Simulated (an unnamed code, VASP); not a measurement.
# Cross-check of RbCdF3 between VASP and the unnamed code

Wanted: the spread between two codes on one cell, functional and k mesh.

Method: plane waves, with VASP 6.6.1 beside it; single point at LDA and dielectric response at LDA, in the unnamed code.

**1. The structure**

The structure is cubic, space group Pm-3m (No. 221). Conventional cell: a = 4.425 Å, b = 4.425 Å, c = 4.425 Å, α = 90.00°, β = 90.00°, γ = 90.00°. Cd has 6 F at 2.21 Å nearest. Nearest to Rb lie 12 F at 3.13 Å. F has 2 Cd at 2.21 Å and 4 Rb at 3.13 Å nearest. Farther neighbours and most contacts between anions are not listed.

Structure file:

```xyz
5
Lattice="4.4250 0.0000 0.0000 0.0000 4.4250 0.0000 0.0000 0.0000 4.4250" Properties=species:S:1:pos:R:3 pbc="T T T"
Cd    2.2125    2.2125    2.2125
Rb    0.0000    0.0000    0.0000
F     0.0000    2.2125    2.2125
F     2.2125    0.0000    2.2125
F     2.2125    2.2125    0.0000
```

**2. VASP: single point, LDA**

With cell and atoms fixed, the geometry can't cause a difference; cores, projectors, grids and the points listed under the comparison can.

Lines of VASP's logs that name or quote its potential files are left out.

File INCAR:

```
SYSTEM = RbCdF3
PREC = Accurate
ENCUT = 420
EDIFF = 1E-08
NELM = 100
ISMEAR = 0
SIGMA = 0.01
LREAL = .FALSE.
ALGO = Normal
GGA = CA
NBANDS = 27
LORBIT = 11
LWAVE = .TRUE.
LCHARG = .FALSE.
KPAR = 4
```

File POSCAR:

```
RbCdF3
1.0
    4.4249807300      0.0000000000      0.0000000000
    0.0000000000      4.4249807300      0.0000000000
    0.0000000000      0.0000000000      4.4249807300
Cd Rb F
1 1 3
Direct
    0.5000000000      0.5000000000      0.5000000000
    0.0000000000      0.0000000000      0.0000000000
    0.0000000000      0.5000000000      0.5000000000
    0.5000000000      0.0000000000      0.5000000000
    0.5000000000      0.5000000000      0.0000000000
```

File KPOINTS:

```
Automatic mesh
0
Gamma
4 4 4
0 0 0
```

Potentials, in the order of the species: Cd, Rb_sv and F (PBE family, release 64).

Command:

```sh
> mpirun -np 4 vasp_std
```

Numbers of over 12 decimals in the logs are rounded to 6 here.

Output:

```text
[banner, memory and clock lines left out]
running    4 mpi-ranks, on    1 nodes
 distrk:  each k-point on    1 cores,    4 groups
 distr:  one band on    1 cores,    1 groups

 POSCAR found type information on POSCAR CdRbF
 POSCAR found :  3 types and       5 ions
|                                                                             |
|               ----> ADVICE to this user running VASP <----                  |
|                                                                             |
|     You enforced a specific xc type in the INCAR file but a different       |
|     [... a line on the potential file left out ...]
|     I HOPE YOU KNOW WHAT YOU ARE DOING!                                     |
|                                                                             |

 LDA part: xc-table for (Slater(with rela. corr.)+CA(PZ))
 , standard interpolation
 POSCAR, INCAR and KPOINTS ok, starting setup
 FFT: planning ... GRIDC
 FFT: planning ... GRID_SOFT
 FFT: planning ... GRID
 WAVECAR not read
 entering main loop
       N       E                     dE             d eps       ncg     rms          rms(c)
DAV:   1     0.274957813234E+03    0.27496E+03   -0.20674E+04   540   0.128E+03
DAV:   2    -0.910039987888E+01   -0.28406E+03   -0.27560E+03   632   0.328E+02
DAV:   3    -0.238492217208E+02   -0.14749E+02   -0.14695E+02   656   0.815E+01
DAV:   4    -0.241418401406E+02   -0.29262E+00   -0.29236E+00   797   0.938E+00
DAV:   5    -0.241437541050E+02   -0.19140E-02   -0.19139E-02   649   0.758E-01    0.111E+01
DAV:   6    -0.219876105089E+02    0.21561E+01   -0.74133E+00   737   0.343E+01    0.856E+00
DAV:   7    -0.219517548672E+02    0.35856E-01   -0.86097E-01   587   0.671E+00    0.556E+00
DAV:   8    -0.219034249423E+02    0.48330E-01   -0.33102E-01   609   0.419E+00    0.117E+00
DAV:   9    -0.218827777133E+02    0.20647E-01   -0.86997E-02   597   0.231E+00    0.164E-01
DAV:  10    -0.218831686267E+02   -0.39091E-03   -0.49085E-03   646   0.618E-01    0.118E-01
DAV:  11    -0.218832274394E+02   -0.58813E-04   -0.21227E-04   696   0.155E-01    0.766E-02
DAV:  12    -0.218832183794E+02    0.90600E-05   -0.22385E-04   570   0.118E-01    0.117E-02
DAV:  13    -0.218832173693E+02    0.10101E-05   -0.74301E-06   610   0.206E-02    0.858E-03
DAV:  14    -0.218832171591E+02    0.21023E-06   -0.14937E-06   674   0.105E-02    0.769E-04
DAV:  15    -0.218832171683E+02   -0.92241E-08   -0.93532E-08   650   0.247E-03
   1 F= -.21883217E+02 E0= -.21883217E+02  d E =-.119307E-29
 writing wavefunctions
```

OUTCAR, selected parts (step 2):

```text
ion  position               nearest neighbor table
   1  0.500  0.500  0.500-   3 2.21   4 2.21   5 2.21   5 2.21   4 2.21   3 2.21   2 3.83   2 3.83
                             2 3.83   2 3.83   2 3.83   2 3.83   2 3.83   2 3.83
   2  0.000  0.000  0.000-   3 3.13   4 3.13   5 3.13   3 3.13   4 3.13   3 3.13   5 3.13   3 3.13
                             4 3.13   5 3.13   4 3.13   5 3.13   1 3.83   1 3.83   1 3.83   1 3.83
   3  0.000  0.500  0.500-   1 2.21   1 2.21   2 3.13   2 3.13   2 3.13   2 3.13
   4  0.500  0.000  0.500-   1 2.21   1 2.21   2 3.13   2 3.13   2 3.13   2 3.13
   5  0.500  0.500  0.000-   1 2.21   1 2.21   2 3.13   2 3.13   2 3.13   2 3.13

  LATTYP: Found a simple cubic cell.
 ALAT       =     4.4249807300

 Subroutine GETGRP returns: Found 48 space group operations
 (whereof 48 operations were pure point group operations)

The static configuration has the point symmetry O_h .

 Found     10 irreducible k-points:

   k-points           NKPTS =     10   k-points in BZ     NKDIM =     10   number of bands    NBANDS=     27

   dimension x,y,z NGX =    30 NGY =   30 NGZ =   30
   dimension x,y,z NGXF=    60 NGYF=   60 NGZF=   60

   ENCUT  =  420.0 eV  30.87 Ry    5.56 a.u.   7.39  7.39  7.39*2*pi/ulx,y,z

   NELECT =      42.0000    total number of electrons

 k-points in reciprocal lattice and weights: Automatic mesh
   0.00000000  0.00000000  0.00000000       0.016
   0.25000000  0.00000000  0.00000000       0.094
   0.50000000  0.00000000  0.00000000       0.047
   0.25000000  0.25000000  0.00000000       0.188
   0.50000000  0.25000000  0.00000000       0.188
   0.50000000  0.50000000  0.00000000       0.047
   0.25000000  0.25000000  0.25000000       0.125
   0.50000000  0.25000000  0.25000000       0.188
   0.50000000  0.50000000  0.25000000       0.094
   0.50000000  0.50000000  0.50000000       0.016

 average (electrostatic) potential at core
       1 -39.7813       2 -37.5692       3 -78.3908       4 -78.3908       5 -78.3908

 E-fermi :  -1.7770

 k-point     1 :       0.0000    0.0000    0.0000
  band No.  band energies     occupation
    ...
     17      -3.5571      2.00000
     18      -3.5571      2.00000
     19      -3.4141      2.00000
     20      -3.4141      2.00000
     21      -3.4141      2.00000
     22       1.0406      0.00000
     23       6.0542      0.00000
     24       6.0542      0.00000
     25       6.8378      0.00000
     26       8.7487      0.00000
    ...

 k-point     2 :       0.2500    0.0000    0.0000
  band No.  band energies     occupation
    ...
     17      -3.5985      2.00000
     18      -3.5458      2.00000
     19      -3.5458      2.00000
     20      -3.3870      2.00000
     21      -3.3870      2.00000
     22       2.0591      0.00000
     23       6.0568      0.00000
     24       6.4497      0.00000
     25       7.4231      0.00000
     26       8.3622      0.00000
    ...

 k-point     3 :       0.5000    0.0000    0.0000
  band No.  band energies     occupation
    ...
     17      -3.5697      2.00000
     18      -3.5697      2.00000
     19      -3.5675      2.00000
     20      -3.3211      2.00000
     21      -3.3211      2.00000
     22       3.6223      0.00000
     23       5.0638      0.00000
     24       6.8927      0.00000
     25       8.1204      0.00000
     26       8.1204      0.00000
    ...

  Total       -4.3612117     -4.3612117     -4.3612117     -0.0000000      0.0000000      0.0000000
  in kB      -80.6461429    -80.6461429    -80.6461429     -0.0000000      0.0000000      0.0000000
  external PRESSURE =     -80.6461429 kB  Pullay stress =       0.0000000 kB

  energy-cutoff  :      420.00
  volume of cell :       86.64
      direct lattice vectors                 reciprocal lattice vectors
     4.424980730  0.000000000  0.000000000     0.225989685  0.000000000  0.000000000
     0.000000000  4.424980730  0.000000000     0.000000000  0.225989685  0.000000000
     0.000000000  0.000000000  4.424980730     0.000000000  0.000000000  0.225989685

 POSITION                                       TOTAL-FORCE (eV/Angst)
 -----------------------------------------------------------------------------------
      2.21249      2.21249      2.21249         0.000000      0.000000      0.000000
      0.00000      0.00000      0.00000         0.000000      0.000000      0.000000
      0.00000      2.21249      2.21249         0.000000      0.000000      0.000000
      2.21249      0.00000      2.21249         0.000000      0.000000      0.000000
      2.21249      2.21249      0.00000         0.000000      0.000000      0.000000
 -----------------------------------------------------------------------------------
    total drift:                                0.000000      0.000000     -0.000000

  FREE ENERGIE OF THE ION-ELECTRON SYSTEM (eV)
  ---------------------------------------------------
  free  energy   TOTEN  =       -21.8832171683 eV

  energy  without entropy=      -21.8832171683  energy(sigma->0) =      -21.88321717

 total charge
# of ion       s       p       d       tot
------------------------------------------
    1        0.272   0.242   9.694  10.208
    2        1.929   5.361   0.016   7.306
    3        1.751   4.325   0.000   6.076
    4        1.751   4.325   0.000   6.076
    5        1.751   4.325   0.000   6.076
--------------------------------------------------
tot          7.453  18.579   9.710  35.741

[... 3 further parts left out ...]
```

The PAW data sets were made with PBE, though LDA sets exist; this is a small mismatch.

**3. The unnamed code: single point, LDA**

The unnamed code runs on its default PAW (the set named soft_2) files.

The same cell, functional (in two slightly different forms), mesh and smearing now go to the unnamed code, which takes its cutoff from its data sets.

File input.yaml:

```yaml
crystal:
  lattice:
    - [4.42498073, 0.0, 0.0]
    - [0.0, 4.42498073, 0.0]
    - [0.0, 0.0, 4.42498073]
  atoms:
    - { symbol: Cd, position: [0.5, 0.5, 0.5] }
    - { symbol: Rb, position: [0.0, 0.0, 0.0] }
    - { symbol: F, position: [0.0, 0.5, 0.5] }
    - { symbol: F, position: [0.5, 0.0, 0.5] }
    - { symbol: F, position: [0.5, 0.5, 0.0] }
hamiltonian:
  xc: lda
  pseudopotentials: { kind: paw }
kpoints:
  mp_grid: { grid: [4, 4, 4] }
scf:
  occupations: { method: gaussian, width: 0.01 }
  n_extra_bands: 5
output:
  forces: true
  stress: true
  eigenvalues: true
```

Command:

```sh
> dft run input.yaml --threads 2 --pin off --max-ram 4608MiB --backend cpu --events-out ev --progress --plain --runs-dir out
```

Output:

```text
scf.n_extra_bands = 5 over 25 filled bands (N_el = 50.0): the run solves 30 bands
Engine: dft, aarch64-unknown-linux-gnu
Pseudopotentials: kind: paw
Pseudopotential: Cd, paw, valence charge 20, recommended cutoff 420 eV (normal), Cd.paw
Pseudopotential: Rb, paw, valence charge 9, recommended cutoff 420 eV (normal), Rb.paw
Pseudopotential: F, paw, valence charge 7, recommended cutoff 420 eV (normal), F.paw
Functional definition: SPW92
  exchange = slater_x
  correlation = pw_c
Crystal: 5 atoms, lattice volume = 86.643 Å³
Basis set: ecut = 420 eV, 1743 PW (Γ)
Bands: 30, of which v1, the nominal top of the filled ones, is band 25 counted from 1 (24 counted from 0)
Symmetry: 48 space group operations
Space group: Pm-3m (ITA 221), of the structure as read, at distance tolerance 4.4e-5 Å
k-points: 10 of 64
Non-local potential: Cd, projectors of the file, l = 0: 3, l = 1: 2, l = 2: 2, l = 3: 1
Non-local potential: Rb, projectors of the file, l = 0: 3, l = 1: 2, l = 2: 2
Non-local potential: F, projectors of the file, l = 0: 2, l = 1: 2, l = 2: 1
PAW form: soft (Blöchl's): semilocal exchange-correlation on the pseudo side does not see the compensation charge
PAW frozen core: Cd, regenerated for the run's functional, and the local potential with it (the file was generated under x = pbe(κ = 0.804, μ = 0.219515), c = pbe(β = 0.066725))
PAW frozen core: Rb, regenerated for the run's functional, and the local potential with it (the file was generated under x = pbe(κ = 0.804, μ = 0.219515), c = pbe(β = 0.066725))
PAW frozen core: F, regenerated for the run's functional, and the local potential with it (the file was generated under x = pbe(κ = 0.804, μ = 0.219515), c = pbe(β = 0.066725))
PAW one-centre angular grid: Cd, 590 points (default); XC on 64 Gauss nodes
PAW one-centre angular grid: Rb, 110 points (default); XC on 64 Gauss nodes
PAW one-centre angular grid: F, 110 points (default); XC on 64 Gauss nodes
Initial density: superposition of atomic densities (neutral atoms: chi_scale 0, normalization atom), corrected by the library's trained network
Initial wavefunctions: pseudopotential atomic-orbital guess
Functional: x = slater, c = lda
SCF iter   1: F=—  HF=-13673.713117 eV  |F-HF|=—  |Δ(HF+E_count)|=         —  Δρ=1.87e-2  dr2=2.22e-1  ethr=1.77e-3  ⟨swp⟩=6.3  Hψ=1271  notcnv=0
preconditioner: auto → Resta (q_TF=auto, 2.489 Å⁻¹)  ε∞=3.8  [insulator: Δε(μ)=2.631 eV  Ē_g=15.411 eV  σ=0.010 eV  W_gap=1.00  n_scr=26 (ndim 8)  ℏωp=25.9 eV  f_vac=0.093  D(μ)=0.00/eV (n_scr^D=0)  ε∞_Penn≈3.8]
SCF iter   2: F=—  HF=-13673.652945 eV  |F-HF|=—  |Δ(HF+E_count)|=   6.02e-2  Δρ=5.41e-3  dr2=9.20e-3  ethr=4.43e-4  ⟨swp⟩=2.1  Hψ=611  notcnv=0  defer=8
SCF iter   3: F=—  HF=-13673.650511 eV  |F-HF|=—  |Δ(HF+E_count)|=   2.43e-3  Δρ=2.08e-3  dr2=2.39e-3  ethr=1.84e-5  ⟨swp⟩=2.1  Hψ=459  notcnv=0  defer=10
SCF iter   4: F=—  HF=-13673.650015 eV  |F-HF|=—  |Δ(HF+E_count)|=   4.96e-4  Δρ=8.62e-4  dr2=4.45e-4  ethr=4.77e-6  ⟨swp⟩=1.0  Hψ=290  notcnv=0  defer=10
SCF iter   5: F=—  HF=-13673.649911 eV  |F-HF|=—  |Δ(HF+E_count)|=   1.04e-4  Δρ=1.47e-4  dr2=1.58e-5  ethr=8.90e-7  ⟨swp⟩=2.4  Hψ=448  notcnv=0  defer=10
SCF iter   6: F=—  HF=-13673.649915 eV  |F-HF|=—  |Δ(HF+E_count)|=   3.96e-6  Δρ=3.32e-5  dr2=8.82e-7  ethr=3.15e-8  ⟨swp⟩=2.1  Hψ=505  notcnv=0  defer=10
SCF iter   7: F=-13673.649915 eV  HF=-13673.649915 eV  |F-HF|=7.48e-9  |Δ(HF+E_count)|=   1.42e-7  Δρ=5.37e-6  dr2=2.53e-8  ethr=2.00e-10  ⟨swp⟩=9.6  Hψ=1396  notcnv=0
SCF 1 converged in 7 iterations: F = -13673.649915 eV  dr2 = 2.53e-8
  greatest PAW one-centre occupation: 1.000 electrons in one spin orbital (limit 2), on the Cd atom at site 0 (counted from 0), in its partial waves of l = 0
SCF converged after 7 iterations
Free energy (F): -13673.649915 eV
Harris-Foulkes:  -13673.649915 eV  (|F-HF|=7.48e-9)
Internal energy: -13673.649915 eV  (E = F + TS)
E sigma→0 (E₀):  -13673.649915 eV
Fermi energy:    5.391931 eV
--- Per-component energies (eV) ---
  E_band       = -662.978092
  E_kinetic    = 1311.882296
  E_local      = -6472.726574  (includes V_loc(G=0)·N_el)
  E_nonlocal   = 448.664146
  E_hartree    = 2747.332905
  E_xc         = -537.166835
  E_vxc        = -658.860926  (∫ρ·V_xc dr)
  E_paw        = -7036.060838  (= ΣΔE_a)
  E_vpaw       = -786.607336  (= ΣTr[D̂ρ^β])
  E_aug_tail   = 0.006069  (compensation charges beyond the density's cutoff)
  E_ewald      = -4136.958667
  E_core_change = 1.377583  (= ΣΔE_core)
  E_smearing   = -0.000000  (= −TS)
  E_closure    = 0.000000  (closes the sum)
  Σ components = -13673.649915   (vs F -13673.649915, Δ=0.00e0)
--- Forces (eV/Å), atoms counted from 1 ---
  atom   1  Cd     0.00000000    -0.00000000     0.00000000
  atom   2  Rb    -0.00000000     0.00000000    -0.00000000
  atom   3  F      0.00000000    -0.00000000    -0.00000000
  atom   4  F      0.00000000    -0.00000000     0.00000000
  atom   5  F      0.00000000    -0.00000000     0.00000000
  max |Σ_I F_I| component: 1.66e-28 eV/Å
--- Stress (GPa, compression-positive) ---
       -4.251157       0.000000       0.000000
        0.000000      -4.251157      -0.000000
        0.000000      -0.000000      -4.251157
  P = ⅓ Tr σ = -4.2512 GPa (-42.512 kbar)
--- Band table (eV; the first three rows and the last of 10) ---
  k-point 0: bands = [... 21 lower, 2.2538, 2.3860, 2.3860, 2.3860, 6.8424, 11.8792, 11.8792, 12.6234, ... 1 higher]
  k-point 1: bands = [... 21 lower, 2.2606, 2.2606, 2.4171, 2.4171, 7.8591, 11.8619, 12.2714, 13.2200, ... 1 higher]
  k-point 2: bands = [... 21 lower, 2.2355, 2.2355, 2.4869, 2.4869, 9.4148, 10.8655, 12.7094, 13.9175, ... 1 higher]
  k-point 9: bands = [... 21 lower, 2.6715, 2.6715, 3.9414, 3.9414, 11.3301, 11.3301, 11.3301, 12.3669, ... 1 higher]
```

Elapsed: 1.7 s, on 2 threads of Arm Neoverse N1, shared host; peak memory 0.3 GiB; 2.9 s of CPU time.

The run ends at a pressure of -4.25 GPa.

**4. Side by side**

Known differences besides the potentials themselves: the two LDA forms differ slightly; the data sets hold 50 valence electrons in the unnamed code (default PAW (the set named soft_2) files) and 42 in VASP; the unnamed code makes its cores anew for this functional, VASP keeps those of its PBE data sets; VASP's log shows a relativistic correction to its local exchange, the unnamed code's none. Total energies have different zeros and are not compared.

Both answers:

```csv
quantity,unnamed code,VASP,difference
pressure (GPa),-4.25,-8.06,+3.81
pressure without the unnamed code's Pulay correction (GPa),-4.86,-8.06,+3.20
gap on the k mesh (eV),2.901,2.895,+0.006
```

A gap on the mesh is an upper bound, since the band edges may lie between its points. The unnamed code's pressure holds a Pulay correction of 0.61 GPa; VASP's holds none.

**5. Further runs**

Further runs change the set-up of one program: the unnamed code's method, potentials or start, or VASP's data sets, cutoff or form of LDA. The table gives the unnamed code less VASP for each quantity, since a change that brings one quantity closer may part another.

```csv
run,pressure (GPa),gap on the k mesh (eV),pressure without the unnamed code's Pulay correction (GPa)
as above,3.8,0.0057,3.2
cores kept as stored,3.8,0.011,3.3
The unnamed code's all-electron LAPW method,3.8,-0.0089,
The unnamed code's larger PAW set (cutoff 1300 eV),3.8,-0.0062,
norm-conserving potentials (cutoff 1388 eV),3.8,0.024,
```

Wall times of the further runs, in the table's order: the unnamed code 2.1 s, the unnamed code 23 s, the unnamed code 9.8 s and the unnamed code 7.6 s, on 2 threads of Arm Neoverse N1, shared host.

(Part 1 of 2 ends here.)

[Lines on the potential files, build, host, timing and source positions are cut from VASP's logs without a mark.]

[Logs are printed without paths, hosts, clocks, repeated set-up lines and the standing remarks that a program may print on its own settings, such as how far it seeks lower states.]

[Hosts, paths, dates, database ids (printed as entryN), source tags and the programs' standing remarks are cut or masked in the printed files.]

[VASP's PBE data sets in a run with another functional are called a small mismatch above; for pressures it isn't always small: they can move by 1 GPa and more.]
